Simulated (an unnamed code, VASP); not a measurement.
**SiC (Moissanite): VASP beside the unnamed code**

Aim: how closely do two programs agree when they are given the same cell, functional and k mesh? The cell is taken from a series of runs on this material, whose earlier steps may have relaxed, scaled, displaced or heated it; both programs get it as it stands.

Program: the unnamed code. Level of theory: plane waves, with VASP 6.6.1 beside it; PBEsol. Results are calculated unless marked as measured.

### Step 1. Starting point

It takes space group P6_3mc (No. 186, hexagonal). Conventional cell: a = 3.077 Å, b = 3.077 Å, c = 5.049 Å, α = 90.00°, β = 90.00°, γ = 120.00°. Si has 4 C at 1.88 to 1.90 Å nearest. Nearest to C lie 4 Si at 1.88 to 1.90 Å. Farther neighbours are not listed.

As a file:

```xyz
4
Lattice="3.0765 0.0000 0.0000 -1.5383 2.6643 0.0000 0.0000 0.0000 5.0488" Properties=species:S:1:pos:R:3 pbc="T T T"
Si    0.0000    1.7762    0.0232
Si    1.5383    0.8881    2.5476
C     0.0000    1.7762    1.9205
C     1.5383    0.8881    4.4449
```

### Step 2. VASP: relaxation of cell and atoms, PBEsol

The relaxed volume is the usual yardstick between codes: in a stiff, nearly cubic crystal its relative difference is about their pressure difference at one cell divided by the bulk modulus.

Lines of VASP's logs that name or quote its potential files are left out.

INCAR reads:

```
SYSTEM = SiC
PREC = Accurate
ENCUT = 600
EDIFF = 1E-07
NELM = 120
ISMEAR = 0
SIGMA = 0.01
LREAL = .FALSE.
ALGO = Normal
GGA = PS
NBANDS = 14
LORBIT = 11
LWAVE = .FALSE.
LCHARG = .FALSE.
ISIF = 3
IBRION = 2
NSW = 80
EDIFFG = -0.005
LASPH = .TRUE.
GGA_COMPAT = .FALSE.
NELMIN = 4
EFERMI = MIDGAP
KPAR = 2
```

POSCAR reads:

```
SiC
1.0
    3.0765050000      0.0000000000      0.0000000000
   -1.5382530000      2.6643320000      0.0000000000
    0.0000000000      0.0000000000      5.0487740000
Si C
2 2
Direct
    0.3333333624      0.6666667751      0.0046048803
    0.6666666958      0.3333334417      0.5046048803
    0.3333333624      0.6666667751      0.3803953197
    0.6666666958      0.3333334417      0.8803953197
```

KPOINTS reads:

```
Automatic mesh
0
Gamma
9 9 6
0 0 0
```

The projector-augmented-wave data sets are Si and C (PBE family, release 64).

Launch:

```sh
mpirun -np 2 vasp_std
```

Numbers of over 12 decimals in the logs are rounded to 6 here.

The program printed:

```text
[banner, memory and clock lines left out]
running    2 mpi-ranks, on    1 nodes
 distrk:  each k-point on    1 cores,    2 groups
 distr:  one band on    1 cores,    1 groups

 POSCAR found type information on POSCAR SiC
 POSCAR found :  2 types and       4 ions
|                                                                             |
|               ----> ADVICE to this user running VASP <----                  |
|                                                                             |
|     You enforced a specific xc type in the INCAR file but a different       |
|     [... a line on the potential file left out ...]
|     I HOPE YOU KNOW WHAT YOU ARE DOING!                                     |
|                                                                             |

 LDA part: xc-table for (Slater+PW92), standard interpolation
 POSCAR, INCAR and KPOINTS ok, starting setup
 FFT: planning ... GRIDC
 FFT: planning ... GRID_SOFT
 FFT: planning ... GRID
 WAVECAR not read
 entering main loop
       N       E                     dE             d eps       ncg     rms          rms(c)
DAV:   1     0.370337435262E+02    0.37034E+02   -0.80416E+03  1344   0.116E+03
DAV:   2    -0.319712570434E+02   -0.69005E+02   -0.62075E+02  1880   0.179E+02
DAV:   3    -0.353987514511E+02   -0.34275E+01   -0.34036E+01  1872   0.383E+01
DAV:   4    -0.354300874970E+02   -0.31336E-01   -0.31328E-01  1464   0.449E+00
DAV:   5    -0.354304614261E+02   -0.37393E-03   -0.37389E-03  1860   0.459E-01    0.124E+01
DAV:   6    -0.319669552884E+02    0.34635E+01   -0.78717E+00  1734   0.171E+01    0.568E+00
DAV:   7    -0.318551731109E+02    0.11178E+00   -0.10244E+00  1838   0.621E+00    0.239E+00
DAV:   8    -0.318271677026E+02    0.28005E-01   -0.57629E-02  1626   0.156E+00    0.574E-01
DAV:   9    -0.318239554572E+02    0.32122E-02   -0.78337E-03  1746   0.601E-01    0.120E-01
DAV:  10    -0.318240813587E+02   -0.12590E-03   -0.56566E-04  1638   0.161E-01    0.534E-02
DAV:  11    -0.318240858749E+02   -0.45162E-05   -0.35373E-05  1638   0.484E-02    0.117E-02
DAV:  12    -0.318240862161E+02   -0.34124E-06   -0.22707E-06  1710   0.104E-02    0.291E-03
DAV:  13    -0.318240863766E+02   -0.16048E-06   -0.36710E-07  1728   0.364E-03    0.183E-03
DAV:  14    -0.318240863685E+02    0.80481E-08   -0.14236E-08   858   0.920E-04
   1 F= -.31824086E+02 E0= -.31824086E+02  d E =-.318241E+02
 curvature:   0.00 expect dE= 0.000E+00 dE for cont linesearch  0.000E+00
 trial: gam= 0.00000 g(F)=  0.744E-06 g(S)=  0.223E-04 ort = 0.000E+00 (trialstep = 0.100E+01)
 search vector abs. value=  0.231E-04
 bond charge predicted
       N       E                     dE             d eps       ncg     rms          rms(c)
DAV:   1    -0.318240950543E+02   -0.86777E-05   -0.39297E-04  1470   0.159E-01    0.232E-02
DAV:   2    -0.318240871642E+02    0.78901E-05   -0.13966E-05  1650   0.267E-02    0.114E-02
DAV:   3    -0.318240848948E+02    0.22694E-05   -0.37049E-06  1608   0.124E-02    0.223E-03
DAV:   4    -0.318240845486E+02    0.34622E-06   -0.34582E-07  1530   0.377E-03    0.918E-04
DAV:   5    -0.318240844225E+02    0.12613E-06   -0.33377E-08   732   0.123E-03    0.766E-04
DAV:   6    -0.318240843374E+02    0.85110E-07   -0.53699E-09   696   0.579E-04
   2 F= -.31824084E+02 E0= -.31824084E+02  d E =0.203117E-05
 trial-energy change:    0.000002  1 .order    0.000001   -0.000023    0.000025
 step:   0.4450(harm=  0.4833)  dis= 0.00004  next Energy=   -31.824091 (dE=-0.503E-05)
 bond charge predicted
       N       E                     dE             d eps       ncg     rms          rms(c)
DAV:   1    -0.318240935561E+02   -0.91336E-05   -0.12137E-04  1482   0.882E-02    0.130E-02
DAV:   2    -0.318240915155E+02    0.20406E-05   -0.43109E-06  1650   0.149E-02    0.639E-03
DAV:   3    -0.318240912142E+02    0.30134E-06   -0.11434E-06  1590   0.687E-03    0.125E-03
DAV:   4    -0.318240912364E+02   -0.22282E-07   -0.97392E-08   786   0.210E-03
   3 F= -.31824091E+02 E0= -.31824091E+02  d E =-.486791E-05
 curvature:  -0.24 expect dE=-0.378E-07 dE for cont linesearch -0.185E-07
 trial: gam=-0.05088 g(F)=  0.653E-07 g(S)=  0.920E-07 ort = 0.133E-05 (trialstep = 0.889E+00)
 search vector abs. value=  0.816E-07
 reached required accuracy - stopping structural energy minimisation
```

Parts of OUTCAR (step 2):

```text
ion  position               nearest neighbor table
   1  0.333  0.667  0.005-   4 1.88   4 1.88   4 1.88   3 1.90   2 3.09   2 3.09   2 3.09   2 3.09
                             2 3.09   2 3.09
   2  0.667  0.333  0.505-   3 1.88   3 1.88   3 1.88   4 1.90   1 3.09   1 3.09   1 3.09   1 3.09
                             1 3.09   1 3.09
   3  0.333  0.667  0.380-   2 1.88   2 1.88   2 1.88   1 1.90
   4  0.667  0.333  0.880-   1 1.88   1 1.88   1 1.88   2 1.90

  LATTYP: Found a hexagonal cell.
 ALAT       =     3.0765050000
 C/A-ratio  =     1.6410745310

 Subroutine GETGRP returns: Found 12 space group operations
 (whereof  6 operations were pure point group operations)

The static configuration has the point symmetry C_3v.
 The point group associated with its full space group is C_6v.

 Found     48 irreducible k-points:

   k-points           NKPTS =     48   k-points in BZ     NKDIM =     48   number of bands    NBANDS=     14

   dimension x,y,z NGX =    28 NGY =   28 NGZ =   40
   dimension x,y,z NGXF=    56 NGYF=   56 NGZF=   80

   ENCUT  =  600.0 eV  44.10 Ry    6.64 a.u.   6.14  6.14 10.08*2*pi/ulx,y,z

   NELECT =      16.0000    total number of electrons

 k-points in reciprocal lattice and weights: Automatic mesh
   0.00000000  0.00000000  0.00000000       0.002
   0.11111111  0.00000000  0.00000000       0.012
   0.22222222 -0.00000000  0.00000000       0.012
   0.33333333  0.00000000  0.00000000       0.012
   0.44444444 -0.00000000  0.00000000       0.012
   0.11111111  0.11111111  0.00000000       0.012
   0.22222222  0.11111111  0.00000000       0.025
   0.33333333  0.11111111  0.00000000       0.025
   0.44444444  0.11111111  0.00000000       0.012
[...]
0.33333333  0.22222222  0.50000000       0.025
   0.33333333  0.33333333  0.50000000       0.004

 average (electrostatic) potential at core
       1 -80.1269       2 -80.1269       3 -44.9478       4 -44.9478

 E-fermi :   9.2561

 k-point     1 :       0.0000    0.0000    0.0000
  band No.  band energies     occupation
    ...
      4       6.8763      2.00000
      5       6.8763      2.00000
      6       8.0850      2.00000
      7       8.1982      2.00000
      8       8.1982      2.00000
      9      12.9309      0.00000
     10      14.3401      0.00000
     11      14.7872      0.00000
     12      14.7872      0.00000
     13      15.8693      0.00000
    ...

 k-point     2 :       0.1111    0.0000    0.0000
  band No.  band energies     occupation
    ...
      4       5.7331      2.00000
      5       6.5184      2.00000
      6       7.4149      2.00000
      7       7.9367      2.00000
      8       8.0760      2.00000
      9      13.3798      0.00000
     10      14.4012      0.00000
     11      14.9449      0.00000
     12      15.2123      0.00000
     13      15.9483      0.00000
    ...

 k-point     3 :       0.2222   -0.0000    0.0000
  band No.  band energies     occupation
    ...
      4       3.5790      2.00000
      5       5.7069      2.00000
      6       5.8270      2.00000
      7       7.3874      2.00000
      8       7.7026      2.00000
      9      12.4090      0.00000
     10      14.3278      0.00000
     11      15.2984      0.00000
     12      15.7731      0.00000
     13      16.0238      0.00000
    ...

  Total        0.0019454      0.0019454     -0.0002431     -0.0000000      0.0000000      0.0000000
  in kB        0.0752877      0.0752877     -0.0094094     -0.0000000      0.0000000      0.0000000
  external PRESSURE =       0.0470553 kB  Pullay stress =       0.0000000 kB

  energy-cutoff  :      600.00
  volume of cell :       41.40
      direct lattice vectors                 reciprocal lattice vectors
     3.076921024 -0.000000000  0.000000000     0.325000217  0.187638987  0.000000000
    -1.538461012  2.664692288 -0.000000000     0.000000000  0.375277853  0.000000000
    -0.000000000  0.000000000  5.049428244     0.000000000  0.000000000  0.198042224

 POSITION                                       TOTAL-FORCE (eV/Angst)
 -----------------------------------------------------------------------------------
     -0.00000      1.77646      0.02321         0.000000      0.000000     -0.000582
      1.53846      0.88823      2.54792        -0.000000      0.000000     -0.000582
     -0.00000      1.77646      1.92082         0.000000     -0.000000      0.000582
      1.53846      0.88823      4.44554        -0.000000      0.000000      0.000582
 -----------------------------------------------------------------------------------
    total drift:                                0.000024     -0.000130     -0.000093

  FREE ENERGIE OF THE ION-ELECTRON SYSTEM (eV)
  ---------------------------------------------------
  free  energy   TOTEN  =       -31.8240912364 eV

  energy  without entropy=      -31.8240912364  energy(sigma->0) =      -31.82409124

 reached required accuracy - stopping structural energy minimisation

 total charge
# of ion       s       p       d       tot
------------------------------------------
    1        0.709   0.968   0.000   1.677
    2        0.709   0.968   0.000   1.677
    3        0.831   1.701   0.000   2.533
    4        0.831   1.701   0.000   2.533
--------------------------------------------------
tot          3.082   5.339   0.000   8.421

[... 3 further parts left out ...]
```

### Step 3. The unnamed code: relaxation of cell and atoms, PBEsol

Unnamed-code runs on norm-conserving files, of PseudoDojo where its log says so.

The same cell, functional and mesh now go to the unnamed code, which takes its cutoff from its data sets.

input.yaml reads:

```yaml
crystal:
  lattice:
    - [3.0765054214, 0.0, 0.0]
    - [-1.5382527107, 2.6643318498, 0.0]
    - [0.0, 0.0, 5.0487742224]
  atoms:
    - { symbol: Si, position: [0.3333333333, 0.6666666667, 0.0046047841] }
    - { symbol: Si, position: [0.6666666667, 0.3333333333, 0.5046047841] }
    - { symbol: C, position: [0.3333333333, 0.6666666667, 0.3803952159] }
    - { symbol: C, position: [0.6666666667, 0.3333333333, 0.8803952159] }
kpoints:
  mp_grid: { grid: [9, 9, 6] }
hamiltonian:
  xc: pbesol
  pseudopotentials: { kind: nc, accuracy: standard }
scf:
  occupations: { method: fixed }
output:
  forces: true
  stress: true
  eigenvalues: true
relax:
  adjacent_minimum: "off"
  f_tol: 0.001
  max_steps: 60
  cell: { stress_tol: 0.01 }
```

Launch:

```sh
dft run input.yaml --threads 4 --pin off --max-ram 7168MiB --backend cpu --events-out ev --progress --plain --runs-dir out
```

The program printed:

```text
Engine: dft, aarch64-unknown-linux-gnu
Pseudopotentials: kind: nc
Pseudopotential: Si, nc, valence charge 4, recommended cutoff 489.804952 eV (normal), Si.nc.paw (PseudoDojo's, or run here from an input of PseudoDojo's; its table is named by hamiltonian.pseudopotentials.accuracy)
Pseudopotential: C, nc, valence charge 4, recommended cutoff 1115.666836 eV (normal), C.nc.paw (PseudoDojo's, or run here from an input of PseudoDojo's; its table is named by hamiltonian.pseudopotentials.accuracy)
Functional definition: PBEsol
  exchange = pbesol_x
  correlation = pbesol_c
Crystal: 4 atoms, lattice volume = 41.384 Å³
Basis set: ecut = 1115.666836 eV, 3489 PW (Γ), exchange–correlation on 72×72×120 points (8 copies of the dense FFT grid, shifted against one another)
Bands: 12, of which v1, the nominal top of the filled ones, is band 8 counted from 1 (7 counted from 0)
Symmetry: 12 space group operations
Space group: P63mc (ITA 186), of the structure as read, at distance tolerance 3.5e-5 Å
k-points: 48 of 486 (time reversal used)
Non-local potential: Si, projectors of the file, l = 0: 2, l = 1: 2, l = 2: 2
Non-local potential: C, projectors of the file, l = 0: 2, l = 1: 2
Initial density: superposition of atomic densities (chi_scale 0.1, normalization cell, long waves kept (reshape's long-wave potential 0.00 eV rms))
Initial wavefunctions: pseudopotential atomic-orbital guess
Functional: x = pbesol(κ = 0.804, μ = 0.123457), c = pbesol(β = 0.046)
SCF iter   1: F=—  HF=-561.249498 eV  |F-HF|=—  |Δ(HF+E_count)|=         —  Δρ=1.39e-1  dr2=9.59e0  ethr=3.10e-3  ⟨swp⟩=4.4  Hψ=3275  notcnv=0  defer=87
preconditioner: auto → none  [insulator: Δε(μ)=4.294 eV  Ē_g=12.741 eV  n_scr=2 (ndim 8)  ℏωp=23.1 eV  f_vac=0.000  ε∞_Penn≈4.3]
SCF iter   2: F=—  HF=-558.323934 eV  |F-HF|=—  |Δ(HF+E_count)|=    2.93e0  Δρ=4.72e-2  dr2=5.75e-1  ethr=3.10e-3  ⟨swp⟩=5.3  Hψ=1990  notcnv=0  defer=91
SCF iter   3: F=—  HF=-558.169200 eV  |F-HF|=—  |Δ(HF+E_count)|=   1.55e-1  Δρ=1.85e-2  dr2=7.19e-2  ethr=3.10e-3  ⟨swp⟩=2.7  Hψ=1183  notcnv=0  defer=74
SCF iter   4: F=—  HF=-558.156432 eV  |F-HF|=—  |Δ(HF+E_count)|=   1.28e-2  Δρ=1.17e-3  dr2=4.30e-4  ethr=4.49e-4  ⟨swp⟩=1.7  Hψ=626  notcnv=0  defer=92
SCF iter   5: F=—  HF=-558.156564 eV  |F-HF|=—  |Δ(HF+E_count)|=   1.32e-4  Δρ=2.13e-4  dr2=7.60e-6  ethr=2.69e-6  ⟨swp⟩=2.0  Hψ=1023  notcnv=0  defer=92
SCF iter   6: F=—  HF=-558.156556 eV  |F-HF|=—  |Δ(HF+E_count)|=   8.26e-6  Δρ=4.17e-5  dr2=4.16e-7  ethr=4.75e-8  ⟨swp⟩=2.6  Hψ=996  notcnv=0  defer=12
SCF iter   7: F=-558.156555 eV  HF=-558.156555 eV  |F-HF|=2.66e-9  |Δ(HF+E_count)|=   2.10e-8  Δρ=3.39e-6  dr2=4.56e-9  ethr=6.25e-10  ⟨swp⟩=7.7  Hψ=3711  notcnv=0
SCF 1 converged in 7 iterations: F = -558.156555 eV  dr2 = 4.56e-9
relax step   1: F+E_penalty+E_count = -558.15655549 eV  Δ(F+E_penalty+E_count) = +0.000e0 eV  max|allowed force component| = 2.641e-5 eV/Å  Δτ_max = 0.0000 Å  P = -0.004 GPa  Ω = 41.384 Å³  (7 SCF iters, dr2 threshold 1.00e-7 eV, accepted)
Initial density: handed on by an earlier stage of this run
Initial wavefunctions: pseudopotential atomic-orbital guess (no wavefunctions were taken with the density)
iter 1 solved again at ethr=5.76e-8 eV; its pass at ethr=3.10e-3 eV (dr2=9.21e-6 eV) is discarded
SCF iter   1: F=—  HF=-558.156565 eV  |F-HF|=—  |Δ(HF+E_count)|=         —  Δρ=3.28e-6  dr2=4.10e-9  ethr=5.76e-8  ⟨swp⟩=3.1  Hψ=5081  notcnv=0  defer=93
preconditioner: auto → none  [insulator: Δε(μ)=2.123 eV  Ē_g=11.853 eV  n_scr=2 (ndim 8)  ℏωp=23.1 eV  f_vac=0.000  ε∞_Penn≈4.8]
SCF iter   2: F=—  HF=-558.156555 eV  |F-HF|=—  |Δ(HF+E_count)|=   9.41e-6  Δρ=1.20e-6  dr2=5.15e-10  ethr=2.56e-11  ⟨swp⟩=2.9  Hψ=1131  notcnv=0  defer=82
SCF iter   3: F=—  HF=-558.156555 eV  |F-HF|=—  |Δ(HF+E_count)|=  1.25e-10  Δρ=3.31e-7  dr2=4.10e-11  ethr=3.22e-12  ⟨swp⟩=2.8  Hψ=993  notcnv=0  defer=82
SCF iter   4: F=-558.156555 eV  HF=-558.156555 eV  |F-HF|=5.68e-13  |Δ(HF+E_count)|=  4.21e-12  Δρ=6.64e-8  dr2=8.32e-13  ethr=1.00e-12  ⟨swp⟩=8.1  Hψ=4172  notcnv=0
SCF 2 converged in 4 iterations: F = -558.156555 eV  dr2 = 8.32e-13
relax step   2: F+E_penalty+E_count = -558.15655549 eV  Δ(F+E_penalty+E_count) = -1.109e-9 eV  max|allowed force component| = 7.755e-6 eV/Å  Δτ_max = 0.0000 Å  P = -0.004 GPa  Ω = 41.384 Å³  stress off target by 7.72e-3 GPa  SCF on the basis re-selected at this cell (its energy is not comparable with the rows above)  (4 SCF iters)
basis re-selected at this cell: Δ(F+E_penalty+E_count) = -1.109e-9 eV, ΔP = +0.000 GPa vs the last step (what re-selecting the basis moved, of the pressure what is left beyond the Pulay correction that the steps carried, after the strain that the cell walked since its last selection, with what the two solves' SCF thresholds leave and, on support functions, any second-order correction that the steps lacked; it is no m [...]
SCF converged after 4 iterations
Free energy (F): -558.156555 eV
Harris-Foulkes:  -558.156555 eV  (|F-HF|=5.68e-13)
Internal energy: -558.156555 eV  (E = F + TS)
E sigma→0 (E₀):  -558.156555 eV
Fermi energy:    9.585652 eV
--- Per-component energies (eV) ---
  E_band       = 56.394858
  E_kinetic    = 319.561748
  E_local      = -184.163307  (includes V_loc(G=0)·N_el)
  E_nonlocal   = 16.247646
  E_hartree    = 63.284776
  E_xc         = -204.344125
  E_vxc        = -221.820787  (∫ρ·V_xc dr)
  E_ewald      = -568.743293
  E_smearing   = -0.000000  (= −TS)
  E_closure    = 0.000000  (closes the sum)
  Σ components = -558.156555   (vs F -558.156555, Δ=0.00e0)
--- Forces (eV/Å), atoms counted from 1 ---
  atom   1  Si    -0.00000000    -0.00000000    -0.00000756
  atom   2  Si     0.00000000     0.00000000    -0.00000756
  atom   3  C     -0.00000000    -0.00000000     0.00000795
  atom   4  C      0.00000000     0.00000000     0.00000795
  max |Σ_I F_I| component: 7.75e-7 eV/Å
--- Stress (GPa, compression-positive) ---
       -0.007718      -0.000000       0.000000
       -0.000000      -0.007718      -0.000000
        0.000000       0.000000       0.004378
  P = ⅓ Tr σ = -0.0037 GPa (-0.037 kbar)
--- Band table (eV; the first three rows and the last of 48) ---
  k-point 0: bands = [... 4 lower, 8.2602, 9.4715, 9.5857, 9.5857, 14.3112, 15.7198, 16.1720, 16.1720]
  k-point 1: bands = [... 4 lower, 8.3366, 8.7289, 9.4822, 9.4822, 14.4364, 16.2172, 16.2172, 16.2601]
  k-point 2: bands = [... 4 lower, 8.5530, 8.5530, 9.2117, 9.2117, 14.8064, 16.1485, 16.4199, 16.4199]
  k-point 47: bands = [... 4 lower, 3.8726, 3.8726, 7.8360, 7.8360, 14.5727, 14.5727, 15.4854, 15.4854]
--- Relaxed structure (1 steps of the walk, 1 accepted, 1 SCFs on fresh bases) ---
  F+E_penalty+E_count = -558.15655549 eV   max|allowed force component| = 7.755e-6 eV/Å   (the final SCF, on the basis selected at the relaxed cell)
  cell:  # Å, volume = 41.3840 Å³
    - [3.076505, 0.0, 0.0]
    - [-1.538253, 2.664332, 0.0]
    - [0.0, 0.0, 5.0487742224]
  atoms:
    - { symbol: Si, position: [0.333333, 0.666667, 0.0046047841] }
    - { symbol: Si, position: [0.666667, 0.333333, 0.5046047841] }
    - { symbol: C, position: [0.333333, 0.666667, 0.3803952159] }
    - { symbol: C, position: [0.666667, 0.333333, 0.8803952159] }
```

The job ended after 4.2 s (4 threads of Arm Neoverse V2, shared host; peak memory 0.41 GiB).

### Step 4. Side by side

Known differences besides the potentials themselves: fixed occupations in the unnamed code, narrow Gaussian smearing in VASP; the cutoff is 1115.67 eV in the unnamed code and 600 eV in VASP; the unnamed code adds a Pulay correction to the stress that steers its cell, VASP none. Total energies have different zeros and are not compared.

The two programs side by side:

```csv
quantity,unnamed code,VASP,difference
volume (Å³),41.38,41.40,-0.04 %
"edge a after relaxation, in the typed setting (Å)",3.076,3.077,-0.01 %
"edge c after relaxation, in the typed setting (Å)",5.049,5.049,-0.01 %
```

### Step 5. Results

- difference in volume (relaxation of cell and atoms, PBEsol): -0.040 %

**Reading.** The difference in volume is -0.040 % (relaxation of cell and atoms, PBEsol), within the 1.2 % picked in this series as the mark of a large difference, as far as the stopping tolerances let one tell. Such differences can come from data sets, numerical settings and the points named under the comparisons, not from the functional's error against experiment.

[Lines on the potential files, build, host, timing and source positions are cut from VASP's logs without a mark.]

[Logs are printed without paths, hosts, clocks, repeated set-up lines and the standing remarks that a program may print on its own settings, such as how far it seeks lower states.]

[Hosts, paths, dates, database ids (printed as entryN), source tags and the programs' standing remarks are cut or masked in the printed files.]

[VASP runs that did not converge can be left out without a line of their own.]
